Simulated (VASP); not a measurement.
# Al12H35I (a cell with a defect) in VASP: notebook

Runs on Al12H35I (a cell with a defect). Level: PBE. Tasks: electric field gradients.

Everything below comes from runs of VASP 6.6.1. Logs are shortened: lines on timing, memory, paths and dates and some standing lists are left out, and cuts for length are marked.

## Step 1: The crystal as given

The cell holds a defect, 48 atoms: a = 9.352 Å, b = 7.893 Å, c = 9.113 Å, α = 66.27°, β = 50.59°, γ = 63.14°.

## Step 2: Electric field gradients, PBE

INCAR reads:

```
PREC     = Accurate       # precision mode
ENCUT    = 520            # plane-wave cutoff, eV
EDIFF    = 1E-8           # SCF threshold, eV
ISMEAR   = -1             # smearing method
SIGMA    = 0.01           # smearing width, eV
LREAL    = Auto         
LASPH    = True           # aspherical terms in the spheres
NELM     = 60             # most SCF steps
ALGO     = Fast           # electronic algorithm
ISIF     = 2              # what is computed and relaxed
LWAVE    = False          # write WAVECAR
LCHARG   = False          # write CHGCAR
GGA      = PE             # functional
LEFG     = True         
NBANDS   = 69             # bands
```

KPOINTS reads:

```
regular mesh
0
Gamma
  3 3 3
```

POSCAR reads:

```
Al12H35I
1.0
    0.0000000000      7.3555300000      5.7750900000
    5.3806200000      0.0000000000      5.7750900000
    5.3806200000      7.3555300000      0.0000000000
Al I H
12 1 35
Direct
    0.2500000000      0.2500000000      0.7500000000
    0.7500000000      0.7500000000      0.2500000000
    0.0000000000      0.0000000000      0.5000000000
    0.5000000000      0.5000000000      0.0000000000
    0.6487200000      0.3512800000      0.4361400000
    0.1487200000      0.8512800000      0.9361400000
    0.3512800000      0.6487200000      0.5638600000
    0.8512800000      0.1487200000      0.0638600000
    0.3138600000      0.1861400000      0.1012800000
    0.8138600000      0.6861400000      0.6012800000
    0.1861400000      0.3138600000      0.3987200000
    0.6861400000      0.8138600000      0.8987200000
    0.5000000000      0.0000000000      0.0000000000
    0.0000000000      0.5000000000      0.5000000000
    0.7500000000      0.2500000000      0.2500000000
    0.2500000000      0.7500000000      0.7500000000
    0.8121500000      0.4966500000      0.2655500000
    0.3121500000      0.9966500000      0.7655500000
    0.4966500000      0.8121500000      0.4256500000
    0.9966500000      0.3121500000      0.9256500000
    0.1756500000      0.0155500000      0.2466500000
    0.6756500000      0.5155500000      0.7466500000
    0.0155500000      0.1756500000      0.5621500000
    0.5155500000      0.6756500000      0.0621500000
    0.6878500000      0.0033500000      0.2344500000
    0.1878500000      0.5033500000      0.7344500000
    0.0033500000      0.6878500000      0.0743500000
    0.5033500000      0.1878500000      0.5743500000
    0.3243500000      0.4844500000      0.2533500000
    0.8243500000      0.9844500000      0.7533500000
    0.4844500000      0.3243500000      0.9378500000
    0.9844500000      0.8243500000      0.4378500000
    0.0183000000      0.9817000000      0.1119000000
    0.5183000000      0.4817000000      0.6119000000
    0.9817000000      0.0183000000      0.8881000000
    0.4817000000      0.5183000000      0.3881000000
    0.1381000000      0.3619000000      0.2317000000
    0.6381000000      0.8619000000      0.7317000000
    0.3619000000      0.1381000000      0.2683000000
    0.8619000000      0.6381000000      0.7683000000
    0.8262500000      0.1737500000      0.4512500000
    0.3262500000      0.6737500000      0.9512500000
    0.1737500000      0.8262500000      0.5487500000
    0.6737500000      0.3262500000      0.0487500000
    0.2987500000      0.2012500000      0.9237500000
    0.7987500000      0.7012500000      0.4237500000
    0.2012500000      0.2987500000      0.5762500000
    0.7012500000      0.7987500000      0.0762500000
```

Potentials or basis: VASP PAW PBE potentials, release 64 (Al, I, H).

On the command line:

```console
> cat potpaw_PBE.64/Al/POTCAR potpaw_PBE.64/I/POTCAR potpaw_PBE.64/H/POTCAR > POTCAR
> mpirun -np 1 vasp_std > vasp.out
```

OUTCAR:

```text
PREC = Accurate
   ENCUT = 520
   EDIFF = 1E-8
   ISMEAR = -1
   LREAL = Auto
   LASPH = True
   NELM = 60
   ISIF = 2
   GGA = PE

 ion  position               nearest neighbor table
   1  0.250  0.250  0.750-  45 1.77  47 1.77  26 1.78  28 1.78  18 1.78  20 1.78   7 3.17   8 3.17
                             5 3.17   6 3.17
   2  0.750  0.750  0.250-  46 1.77  48 1.77  25 1.78  27 1.78  17 1.78  19 1.78   7 3.17   8 3.17
                             5 3.17   6 3.17
   3  0.000  0.000  0.500-  41 1.77  43 1.77  30 1.78  32 1.78  21 1.78  23 1.78  11 3.17  12 3.17
                             9 3.17  10 3.17
   4  0.500  0.500  0.000-  42 1.77  44 1.77  29 1.78  31 1.78  22 1.78  24 1.78  11 3.17  12 3.17
                             9 3.17  10 3.17
   5  0.649  0.351  0.436-  41 1.66  15 1.67  34 1.68  36 1.71  28 1.79  17 1.79   7 2.61   2 3.17
                             1 3.17   8 3.34
   6  0.149  0.851  0.936-  42 1.66  16 1.67  33 1.68  35 1.71  27 1.79  18 1.79   8 2.61   2 3.17
                             1 3.17   7 3.34
   7  0.351  0.649  0.564-  43 1.66  16 1.67  36 1.68  34 1.71  26 1.79  19 1.79   5 2.61   2 3.17
                             1 3.17   6 3.34
   8  0.851  0.149  0.064-  44 1.66  15 1.67  35 1.68  33 1.71  25 1.79  20 1.79   6 2.61   2 3.17
                             1 3.17   5 3.34
   9  0.314  0.186  0.101-  45 1.66  13 1.67  37 1.68  39 1.71  31 1.79  21 1.79  11 2.61   4 3.17
                             3 3.17  12 3.34
  10  0.814  0.686  0.601-  46 1.66  14 1.67  38 1.68  40 1.71  32 1.79  22 1.79  12 2.61   4 3.17
                             3 3.17  11 3.34
  11  0.186  0.314  0.399-  47 1.66  14 1.67  39 1.68  37 1.71  29 1.79  23 1.79   9 2.61   4 3.17
                             3 3.17  10 3.34
  12  0.686  0.814  0.899-  48 1.66  13 1.67  40 1.68  38 1.71  30 1.79  24 1.79  10 2.61   4 3.17
                             3 3.17   9 3.34
  13  0.500  0.000  0.000-   9 1.67  12 1.67  45 2.15  48 2.15
  14  0.000  0.500  0.500-  10 1.67  11 1.67
  15  0.750  0.250  0.250-   5 1.67   8 1.67
  16  0.250  0.750  0.750-   6 1.67   7 1.67
  17  0.812  0.497  0.266-   2 1.78   5 1.79
  18  0.312  0.997  0.766-   1 1.78   6 1.79
  19  0.497  0.812  0.426-   2 1.78   7 1.79
[... 23 lines left out ...]
  43  0.174  0.826  0.549-   7 1.66   3 1.77
  44  0.674  0.326  0.049-   8 1.66   4 1.77
  45  0.299  0.201  0.924-   9 1.66   1 1.77  13 2.15
  46  0.799  0.701  0.424-  10 1.66   2 1.77
  47  0.201  0.299  0.576-  11 1.66   1 1.77
  48  0.701  0.799  0.076-  12 1.66   2 1.77  13 2.15

 -----------------------------------------------------------------------------
|                                                                             |
|           W    W    AA    RRRRR   N    N  II  N    N   GGGG   !!!           |
[... 832 lines left out ...]
  Total      133.5289686     41.7921439     -1.9975605    -56.3031290      0.0000000      0.0000000
  in kB      468.0055805    146.4772533     -7.0012484   -197.3367939      0.0000000      0.0000000
  external PRESSURE =     202.4938618 kB  Pullay stress =       0.0000000 kB

 VOLUME and BASIS-vectors are now :
 -----------------------------------------------------------------------------
  energy-cutoff  :      520.00
  volume of cell :      457.13
      direct lattice vectors                 reciprocal lattice vectors
     0.000000000  7.355530000  5.775090000    -0.092926094  0.067976067  0.086578737
     5.380620000  0.000000000  5.775090000     0.092926094 -0.067976067  0.086578737
     5.380620000  7.355530000  0.000000000     0.092926094  0.067976067 -0.086578737

 POSITION                                       TOTAL-FORCE (eV/Angst)
 -----------------------------------------------------------------------------------
      5.38062      7.35553      2.88754         0.350626     -0.224566      0.000000
      5.38062      7.35553      8.66263        -0.350626      0.224566      0.000000
      2.69031      3.67776      0.00000        -0.000000      0.000000      0.000000
      2.69031      3.67776      5.77509        -0.000000      0.000000      0.000000
      4.23681      7.97972      5.77509        -0.626281     -0.051231      0.171775
      9.61743      7.97972      5.77509        -0.626281     -0.051231     -0.171775
[... 40 lines left out ...]
      4.70804      5.71892      2.88754        -0.107493      0.782642      0.000000
      4.70804      5.71892      8.66263        -0.822967      2.438010      0.000000
 -----------------------------------------------------------------------------------
    total drift:                                0.000000      0.000000     -0.000000

  FREE ENERGIE OF THE ION-ELECTRON SYSTEM (eV)
  ---------------------------------------------------
  free  energy   TOTEN  =      -136.5711980950 eV

  energy  without entropy=     -136.5711980950  energy(sigma->0) =     -136.57119809

 Electric field gradients (V/A^2)
---------------------------------------------------------------------
 ion       V_xx      V_yy      V_zz      V_xy      V_xz      V_yz
---------------------------------------------------------------------
   1      -1.660    -1.490     3.150     2.852    -0.000     0.000
   2      -1.660    -1.490     3.150     2.852    -0.000     0.000
   3      -6.493     5.715     0.777    -7.371     4.133     1.491
   4      -6.493     5.715     0.777    -7.371    -4.133    -1.491
   5     -16.265     0.181    16.083     4.236     0.080    -0.118
   6     -16.265     0.181    16.083     4.236    -0.080     0.118
[... 40 lines left out ...]
  47      -2.559    10.187    -7.627     9.389    -0.001    -0.001
  48      -2.709    10.572    -7.864     8.389    -0.001    -0.001
---------------------------------------------------------------------

 Electric field gradients after diagonalization (V/A^2)
 (convention: |V_zz| > |V_xx| > |V_yy|)
----------------------------------------------------------------------
 ion       V_xx      V_yy      V_zz     asymmetry (V_yy - V_xx)/ V_zz
----------------------------------------------------------------------
   1       3.150     1.278    -4.428       0.423
   2       3.150     1.278    -4.428       0.423
   3       9.204     2.312   -11.517       0.598
   4       9.204     2.312   -11.517       0.598
   5      16.084     1.208   -17.292       0.860
   6      16.084     1.208   -17.292       0.860
[... 40 lines left out ...]
  47      -7.627    -7.534    15.162       0.006
  48      -7.864    -6.767    14.631       0.075
----------------------------------------------------------------------

           NMR quadrupolar parameters

 Cq : quadrupolar parameter    Cq=e*Q*V_zz/h
 eta: asymmetry parameters     (V_yy - V_xx)/ V_zz
 Q  : nuclear electric quadrupole moment in mb (millibarn)
----------------------------------------------------------------------
 ion       Cq(MHz)       eta       Q (mb)
----------------------------------------------------------------------
   1      -0.011       0.423       1.000
   2      -0.011       0.423       1.000
   3      -0.028       0.598       1.000
   4      -0.028       0.598       1.000
   5      -0.042       0.860       1.000
   6      -0.042       0.860       1.000
[... 40 lines left out ...]
  47       0.037       0.006       1.000
  48       0.035       0.075       1.000
----------------------------------------------------------------------
```

Run time: 17 min. Hardware: 1 thread of Intel Xeon Platinum 8488C (Sapphire Rapids), shared host; peak memory 0.71 GiB.

What came out:

```yaml
Free_energy: -136.5712 eV
Pressure: 20.2 GPa
Largest_force: 43.536 eV/Å
Band_gap_on_the_k_mesh: 2.60 eV, indirect (least direct gap 2.72 eV)
```

Forces on the atoms (eV/Å):
```
Al    0.351  -0.225   0.000
Al   -0.351   0.225   0.000
Al    0.000   0.000   0.000
Al    0.000   0.000   0.000
Al   -0.626  -0.051   0.172
Al   -0.626  -0.051  -0.172
Al    0.626   0.051  -0.172
Al    0.626   0.051   0.172
Al   40.287 -16.504   0.000
Al   -0.621  -0.015   0.000
Al    0.621   0.015   0.000
Al  -40.287  16.504   0.000
I     0.000   0.000   0.000
H     0.000   0.000   0.000
H     0.000   0.000  -0.052
H     0.000   0.000   0.052
H     0.584  -0.094  -0.311
H     0.579  -0.100  -0.219
H    -0.579   0.100  -0.219
H    -0.584   0.094  -0.311
H     1.403  -0.086  -0.423
H     0.470   0.169   0.244
H    -0.470  -0.169   0.244
H    -1.403   0.086  -0.423
H    -0.579   0.100   0.219
H    -0.584   0.094   0.311
H     0.584  -0.094   0.311
H     0.579  -0.100   0.219
H    -0.470  -0.169  -0.244
H    -1.403   0.086   0.423
H     1.403  -0.086   0.423
H     0.470   0.169  -0.244
H     0.067   0.758   0.009
H     0.067   0.758  -0.009
H    -0.067  -0.758  -0.009
H    -0.067  -0.758   0.009
H    -0.138  -0.829   0.000
H    -0.765  -0.864   0.000
H     0.765   0.864   0.000
H     0.138   0.829   0.000
H     0.180   0.707  -0.039
H     0.180   0.707   0.039
H    -0.180  -0.707   0.039
H    -0.180  -0.707  -0.039
H     0.823  -2.438   0.000
H     0.107  -0.783   0.000
H    -0.107   0.783   0.000
H    -0.823   2.438   0.000
```

Levels at points of the mesh, in eV from the valence-band top:
| k point | band 37 | band 38 | band 39 | band 40 | band 41 | band 42 |
| --- | --- | --- | --- | --- | --- | --- |
| (0.00, 0.00, 0.00) | -0.98 | -0.50 | -0.35 | 2.92 | 2.93 | 3.22 |

Electric field gradients, principal values (V/Å²):
| atom | Vxx | Vyy | Vzz |
| --- | --- | --- | --- |
| 1 Al | 1.278 | 3.150 | -4.428 |
| 2 Al | 1.278 | 3.150 | -4.428 |
| 3 Al | 2.312 | 9.204 | -11.517 |
| 4 Al | 2.312 | 9.204 | -11.517 |
| 5 Al | 1.208 | 16.084 | -17.292 |
| 6 Al | 1.208 | 16.084 | -17.292 |
| 7 Al | 1.208 | 16.084 | -17.292 |
| 8 Al | 1.208 | 16.084 | -17.292 |
| 9 Al | 55.429 | 72.328 | -127.757 |
| 10 Al | 3.201 | 16.047 | -19.249 |
| 11 Al | 3.201 | 16.047 | -19.249 |
| 12 Al | 55.429 | 72.328 | -127.757 |
| 13 I | 341.017 | 405.173 | -746.190 |
| 14 H | -8.731 | -8.897 | 17.627 |
| 15 H | -8.797 | -8.883 | 17.680 |
| 16 H | -8.797 | -8.883 | 17.680 |
| 17 H | -2.800 | -5.619 | 8.419 |
| 18 H | -2.822 | -5.538 | 8.360 |
| 19 H | -2.823 | -5.537 | 8.360 |
| 20 H | -2.800 | -5.619 | 8.419 |
| 21 H | -3.066 | -5.359 | 8.426 |
| 22 H | -2.733 | -5.590 | 8.324 |
| 23 H | -2.733 | -5.590 | 8.323 |
| 24 H | -3.066 | -5.359 | 8.425 |
| 25 H | -2.822 | -5.538 | 8.360 |
| 26 H | -2.800 | -5.619 | 8.419 |
| 27 H | -2.800 | -5.619 | 8.419 |
| 28 H | -2.823 | -5.537 | 8.360 |
| 29 H | -2.733 | -5.590 | 8.324 |
| 30 H | -3.066 | -5.359 | 8.426 |
| 31 H | -3.066 | -5.359 | 8.425 |
| 32 H | -2.733 | -5.590 | 8.323 |
| 33 H | 0.354 | 7.005 | -7.359 |
| 34 H | 0.354 | 7.005 | -7.359 |
| 35 H | 0.354 | 7.005 | -7.359 |
| 36 H | 0.354 | 7.005 | -7.359 |
| 37 H | 0.335 | 7.003 | -7.338 |
| 38 H | 0.074 | 7.383 | -7.457 |
| 39 H | 0.074 | 7.383 | -7.457 |
| 40 H | 0.335 | 7.003 | -7.338 |
| 41 H | -7.545 | -7.584 | 15.128 |
| 42 H | -7.544 | -7.584 | 15.128 |
| 43 H | -7.545 | -7.584 | 15.128 |
| 44 H | -7.544 | -7.584 | 15.128 |
| 45 H | -6.767 | -7.864 | 14.631 |
| 46 H | -7.534 | -7.627 | 15.162 |
| 47 H | -7.534 | -7.627 | 15.162 |
| 48 H | -6.767 | -7.864 | 14.631 |

Caveat: so large a pressure means that the cell lies far from this level's equilibrium, or that cutoff or potentials fall short; spin-orbit coupling is left out, which moves the levels of the heavy elements.

(Continued in part 2 of 3.)
